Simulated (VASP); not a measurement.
# CsK3 (Pm-3m) in VASP: notebook

CsK3 is run at these levels: r2SCAN; tasks: single point, relaxation of cell and atoms.

All numbers are computed with VASP 6.6.1; they aren't measurements. Logs are shortened: lines on timing, memory, paths and dates and some standing lists are left out, and cuts for length are marked.

## Step 1: The cell of the first run

It takes space group Pm-3m (No. 221, cubic). The conventional cell has a = 7.034 Å, b = 7.034 Å, c = 7.034 Å, α = 90.00°, β = 90.00°, γ = 90.00°.

## Step 2: Single point, r2SCAN

The input, POSCAR:

```
CsK3
1.0
    7.0342940000      0.0000000000      0.0000000000
    0.0000000000      7.0342940000      0.0000000000
    0.0000000000      0.0000000000      7.0342940000
K Cs
3 1
Direct
    0.0000000000      0.5000000000      0.5000000000
    0.5000000000      0.0000000000      0.5000000000
    0.5000000000      0.5000000000      0.0000000000
    0.0000000000      0.0000000000      0.0000000000
```

The input, INCAR.step1:

```
SYSTEM = CsK3
PREC     = Accurate       ! precision mode
ENCUT    = 550            ! plane-wave cutoff, eV
ISMEAR   = -1             ! smearing method
SIGMA    = 0.1            ! smearing width, eV
LREAL    = .FALSE.        ! projectors in reciprocal space
LASPH    = .TRUE.         ! aspherical terms in the spheres
NELM     = 120            ! most SCF steps
NBANDS   = 26             ! bands
GGA      = PE             ! functional
ALGO     = Normal         ! electronic algorithm
EDIFF    = 1E-5           ! SCF threshold, eV
LWAVE    = .TRUE.         ! write WAVECAR
LCHARG   = .FALSE.        ! write CHGCAR
GGA_COMPAT= .FALSE.
```

The input, INCAR.step2:

```
SYSTEM = CsK3
PREC     = Accurate       ! precision mode
ENCUT    = 550            ! plane-wave cutoff, eV
EDIFF    = 1E-6           ! SCF threshold, eV
ISMEAR   = -1             ! smearing method
SIGMA    = 0.1            ! smearing width, eV
LREAL    = .FALSE.        ! projectors in reciprocal space
LASPH    = .TRUE.         ! aspherical terms in the spheres
NELM     = 120            ! most SCF steps
ALGO     = Normal         ! electronic algorithm
ISIF     = 2              ! what is computed and relaxed
LWAVE    = .FALSE.        ! write WAVECAR
LCHARG   = .FALSE.        ! write CHGCAR
METAGGA  = R2SCAN         ! meta-GGA
LMIXTAU  = .TRUE.       
NBANDS   = 26             ! bands
ISTART   = 1            
GGA_COMPAT= .FALSE.
```

The input, KPOINTS:

```
regular mesh
0
G
  3 3 3
  0 0 0
```

Potentials or basis: VASP PAW PBE potentials, release 64 (K_sv, Cs_sv).

Launch:

```
$ cat potpaw_PBE.64/K_sv/POTCAR potpaw_PBE.64/Cs_sv/POTCAR > POTCAR
$ cp INCAR.step1 INCAR
$ mpirun -np 1 vasp_std > vasp.out
$ cp INCAR.step2 INCAR
$ mpirun -np 1 vasp_std > vasp.out
```

OUTCAR:

```text
SYSTEM = CsK3
   PREC = Accurate
   ENCUT = 550
   EDIFF = 1E-6
   ISMEAR = -1
   LREAL = .FALSE.
   LASPH = .TRUE.
   NELM = 120
   ISIF = 2
   METAGGA = R2SCAN
   ISTART = 1

 ion  position               nearest neighbor table
   1  0.000  0.500  0.500-
   2  0.500  0.000  0.500-
   3  0.500  0.500  0.000-
   4  0.000  0.000  0.000-

  LATTYP: Found a simple cubic cell.
 ALAT       =     7.0342940000

  Lattice vectors:

 A1 = (   7.0342940000,   0.0000000000,   0.0000000000)
 A2 = (   0.0000000000,   7.0342940000,   0.0000000000)
 A3 = (   0.0000000000,   0.0000000000,   7.0342940000)

Analysis of symmetry for initial positions (statically):
=====================================================================
 Subroutine PRICEL returns:
 Original cell was already a primitive cell.

 Routine SETGRP: Setting up the symmetry group for a
 simple cubic supercell.

 Subroutine GETGRP returns: Found 48 space group operations
 (whereof 48 operations were pure point group operations)
 out of a pool of 48 trial point group operations.

The static configuration has the point symmetry O_h .

Analysis of symmetry for dynamics (positions and initial velocities):
=====================================================================
 Subroutine PRICEL returns:
 Original cell was already a primitive cell.

 Routine SETGRP: Setting up the symmetry group for a
 simple cubic supercell.

 Subroutine GETGRP returns: Found 48 space group operations
 (whereof 48 operations were pure point group operations)
 out of a pool of 48 trial point group operations.

The dynamic configuration has the point symmetry O_h .

 Subroutine INISYM returns: Found 48 space group operations
 (whereof 48 operations are pure point group operations),
 and found     1 'primitive' translations

----------------------------------------------------------------------------------------

                                     Primitive cell

  volume of cell :     348.0660

  direct lattice vectors                    reciprocal lattice vectors
     7.034294000  0.000000000  0.000000000     0.142160677  0.000000000  0.000000000
     0.000000000  7.034294000  0.000000000     0.000000000  0.142160677  0.000000000
[... 63 lines left out ...]
   LNONCOLLINEAR =      F non collinear calculations
   LSORBIT =      F    spin-orbit coupling
   LASPH  =      T    aspherical Exc in radial PAW
   ENCUT  =  550.0 eV  40.42 Ry    6.36 a.u.  13.45 13.45 13.45*2*pi/ulx,y,z
   NELM   =    120;   NELMIN=  2; NELMDL=  0     # of ELM steps
   EDIFF  = 0.1E-05   stopping-criterion for ELM
   LREAL  =      F    real-space projection
   EDIFFG = 0.1E-04   stopping-criterion for IOM
   NSW    =      0    number of steps for IOM
   IBRION =     -1    ionic relax: 0-MD 1-quasi-New 2-CG
   NFREE  =      0    steps in history (QN), initial steepest desc. (CG)
   ISIF   =      2    stress and relaxation
   ISYM   =      2    0-nonsym 1-usesym 2-fastsym
   POTIM  = 0.5000    time-step for ionic-motion
   TEBEG  =    0.0;   TEEND  =   0.0 temperature during run
   PSTRESS=    0.0 pullay stress
   NELECT =      36.0000    total number of electrons
   NUPDOWN=      -1.0000    fix difference up-down
   EMIN   =  10.00;   EMAX   =-10.00  energy-range for DOS
   EFERMI =   0.00;   METHOD = LEGACY
   ISMEAR =    -1;   SIGMA  =   0.10  broadening in eV -4-tet -1-fermi 0-gaus
   EFERMI_NEDOS =   21; number of points for ismear=-14 and -15
   IALGO  =     38    algorithm
   IMIX   =      4    mixing-type and parameters
     AMIX     =   0.40;   BMIX     =  1.00
     AMIX_MAG =   1.60;   BMIX_MAG =  1.00
  volume/ion in A,a.u.               =      87.02       587.22
  Fermi-wavevector in a.u.,A,eV,Ry     =   0.768461  1.452181  8.034679  0.590532
  Thomas-Fermi vector in A             =   1.869239
   LORBIT       =      0    0 simple, 1 ext, 2 COOP (PROOUT), +10 PAW based schemes
   METAGGA = R2SCAN    functional components
   LHFCALC =     F    Hartree Fock is set to
   AEXX    =    0.0000 exact exchange contribution
   IVDW    =     0    specifies the selected vdW correction
   LEPSILON=     F    determine dielectric tensor
   LRPA    =     F    only Hartree local field effects (RPA)
 non-spin polarized calculation
  energy-cutoff  :      550.00
  volume of cell :      348.07
 maximum number of plane-waves:     10203
 NGX is ok and might be reduce to    54
   NGX = 27   NGY = 27   NGZ = 27

 number of electron      35.9999996 magnetization

 Free energy of the ion-electron system (eV)
  ---------------------------------------------------
  ext. energy  EPLUGINS =         0.00000000
  ---------------------------------------------------
  free energy    TOTEN  =       -42.96994017 eV

  energy without entropy =      -42.80621583  energy(sigma->0) =      -42.88807800

 E-fermi :   0.0108     XC(G=0):  -5.7281

 val. band max:       -0.0754342728   @ k =   0.3333   0.3333   0.0000
 cond. band min:       0.1860653774   @ k =   0.3333   0.3333   0.3333
 fundamental gap:      0.2614996502
 Fermi energy:         0.0108261403

 k-point     1 :       0.0000    0.0000    0.0000
  band No.  band energies     occupation
      1     -33.7312      2.00000
      2     -33.7295      2.00000
      3     -33.7295      2.00000
      4     -24.5490      2.00000
      5     -16.4452      2.00000
      6     -16.4452      2.00000
[... 105 lines left out ...]
     25       3.0002      0.00000
     26       3.0002      0.00000

------------------------ aborting loop because EDIFF is reached ----------------------------------------

  FORCE on cell =-STRESS in cart. coord.  units (eV):
  Direction    XX          YY          ZZ          XY          YZ          ZX
  --------------------------------------------------------------------------------------
  -------------------------------------------------------------------------------------
  Total        0.0875477      0.0875477      0.0875477      0.0000000      0.0000000      0.0000000
  in kB        0.4029894      0.4029894      0.4029894      0.0000000      0.0000000      0.0000000
  external PRESSURE =       0.4029894 kB  Pullay stress =       0.0000000 kB

 VOLUME and BASIS-vectors are now :
 -----------------------------------------------------------------------------
  energy-cutoff  :      550.00
  volume of cell :      348.07
      direct lattice vectors                 reciprocal lattice vectors
     7.034294000  0.000000000  0.000000000     0.142160677  0.000000000  0.000000000
     0.000000000  7.034294000  0.000000000     0.000000000  0.142160677  0.000000000
     0.000000000  0.000000000  7.034294000     0.000000000  0.000000000  0.142160677

 POSITION                                       TOTAL-FORCE (eV/Angst)
 -----------------------------------------------------------------------------------
      0.00000      3.51715      3.51715         0.000000      0.000000      0.000000
      3.51715      0.00000      3.51715         0.000000      0.000000      0.000000
      3.51715      3.51715      0.00000         0.000000      0.000000      0.000000
      0.00000      0.00000      0.00000         0.000000      0.000000      0.000000
 -----------------------------------------------------------------------------------
    total drift:                                0.000000      0.000000      0.000000

  FREE ENERGIE OF THE ION-ELECTRON SYSTEM (eV)
  ---------------------------------------------------
  free  energy   TOTEN  =       -42.9699401680 eV

  energy  without entropy=      -42.8062158285  energy(sigma->0) =      -42.88807800
```

OUTCAR.step1:

```text
SYSTEM = CsK3
   PREC = Accurate
   ENCUT = 550
   ISMEAR = -1
   LREAL = .FALSE.
   LASPH = .TRUE.
   NELM = 120
[... 320 lines left out ...]
      3.51715      0.00000      3.51715         0.000000      0.000000      0.000000
      3.51715      3.51715      0.00000         0.000000      0.000000      0.000000
      0.00000      0.00000      0.00000         0.000000      0.000000      0.000000
 -----------------------------------------------------------------------------------
    total drift:                                0.000000      0.000000      0.000000

  FREE ENERGIE OF THE ION-ELECTRON SYSTEM (eV)
  ---------------------------------------------------
  free  energy   TOTEN  =        -3.9206594192 eV

  energy  without entropy=       -3.7417353592  energy(sigma->0) =       -3.83119739
```

Wall time 5.1 min (1 thread of Oxide Virtual Turin-like, shared host); peak memory 0.39 GiB.

Results:

- Free energy: -42.9699 eV
- Pressure: 0.0 GPa
- Band gap on the k mesh: zero (bands 18 and 19 overlap by 0.69 eV)

Levels at points of the mesh, in eV from the Fermi level:
```
           k point  band 13  band 14  band 15  band 16  band 17  band 18  band 19  band 20  band 21  band 22
(0.00, 0.00, 0.00)   -16.42   -11.00   -11.00   -11.00    -2.05     0.60     0.60     1.25     1.41     1.41
```

Caveat: the PAW data sets were made with another functional, which shifts forces and pressure a little; spin-orbit coupling is left out, which moves the levels of the heavy elements.

## Step 3: Relaxation of cell and atoms, r2SCAN

POSCAR is that of step 2.

The input, INCAR.step1:

```
PREC = Accurate ; ENCUT = 550
ISMEAR = -1 ; SIGMA = 0.1
LREAL = False ; LASPH = True
NELM = 120 ; GGA = PE
ALGO = Normal ; EDIFF = 1E-5
LWAVE = True ; LCHARG = False
GGA_COMPAT = False ; IBRION = 2
ISIF = 3 ; EDIFFG = -0.005
NELMIN = 4 ; NSW = 100
```

The input, INCAR.step2:

```
PREC = Accurate ; ENCUT = 550
EDIFF = 1E-7 ; ISMEAR = -1
SIGMA = 0.1 ; LREAL = False
LASPH = True ; NELM = 120
ALGO = Normal ; ISIF = 3
LWAVE = False ; LCHARG = False
METAGGA = R2SCAN ; LMIXTAU = True
IBRION = 2 ; NSW = 60
EDIFFG = -0.03 ; ISTART = 1
GGA_COMPAT = False ; NELMIN = 4
```

The input, KPOINTS:

```
Automatic mesh
0
Gamma
  3 3 3
```

Potentials or basis: VASP PAW PBE potentials, release 64 (K_sv, Cs_sv).

Launch:

```
$ cat potpaw_PBE.64/K_sv/POTCAR potpaw_PBE.64/Cs_sv/POTCAR > POTCAR
$ cp INCAR.step1 INCAR
$ mpirun -np 1 vasp_std > vasp.out
$ cp INCAR.step2 INCAR
$ mpirun -np 1 vasp_std > vasp.out
```

Wall time 6.2 min (1 thread of Oxide Virtual Turin-like, shared host); peak memory 0.4 GiB.

Results (log left out):

```yaml
Free_energy: -42.9699 eV
Pressure_after_relaxing: 0.0 GPa
Band_gap_on_the_k_mesh: zero (bands 18 and 19 overlap by 0.69 eV)
```

Final structure:
```cif
data_structure
_symmetry_space_group_name_H-M 'P 1'
_symmetry_Int_Tables_number 1
_cell_length_a 7.0343
_cell_length_b 7.0343
_cell_length_c 7.0343
_cell_angle_alpha 90.000
_cell_angle_beta 90.000
_cell_angle_gamma 90.000
_cell_volume 348.07
loop_
_atom_site_label
_atom_site_type_symbol
_atom_site_fract_x
_atom_site_fract_y
_atom_site_fract_z
_atom_site_occupancy
K1 K 0.00000 0.50000 0.50000 1
K2 K 0.50000 0.00000 0.50000 1
K3 K 0.50000 0.50000 0.00000 1
Cs1 Cs 0.00000 0.00000 0.00000 1
```

Levels at points of the mesh, in eV from the Fermi level:
| k point | band 13 | band 14 | band 15 | band 16 | band 17 | band 18 | band 19 | band 20 | band 21 | band 22 |
| --- | --- | --- | --- | --- | --- | --- | --- | --- | --- | --- |
| (0.00, 0.00, 0.00) | -16.42 | -11.00 | -11.00 | -11.00 | -2.05 | 0.60 | 0.60 | 1.25 | 1.41 | 1.41 |

Caveat: the relaxation stopped at its first step, so nothing moved; the PAW data sets were made with another functional, which shifts forces and pressure a little; spin-orbit coupling is left out, which moves the levels of the heavy elements.

The gap in the log of VASP goes by the Fermi energy; the results here count the filled bands.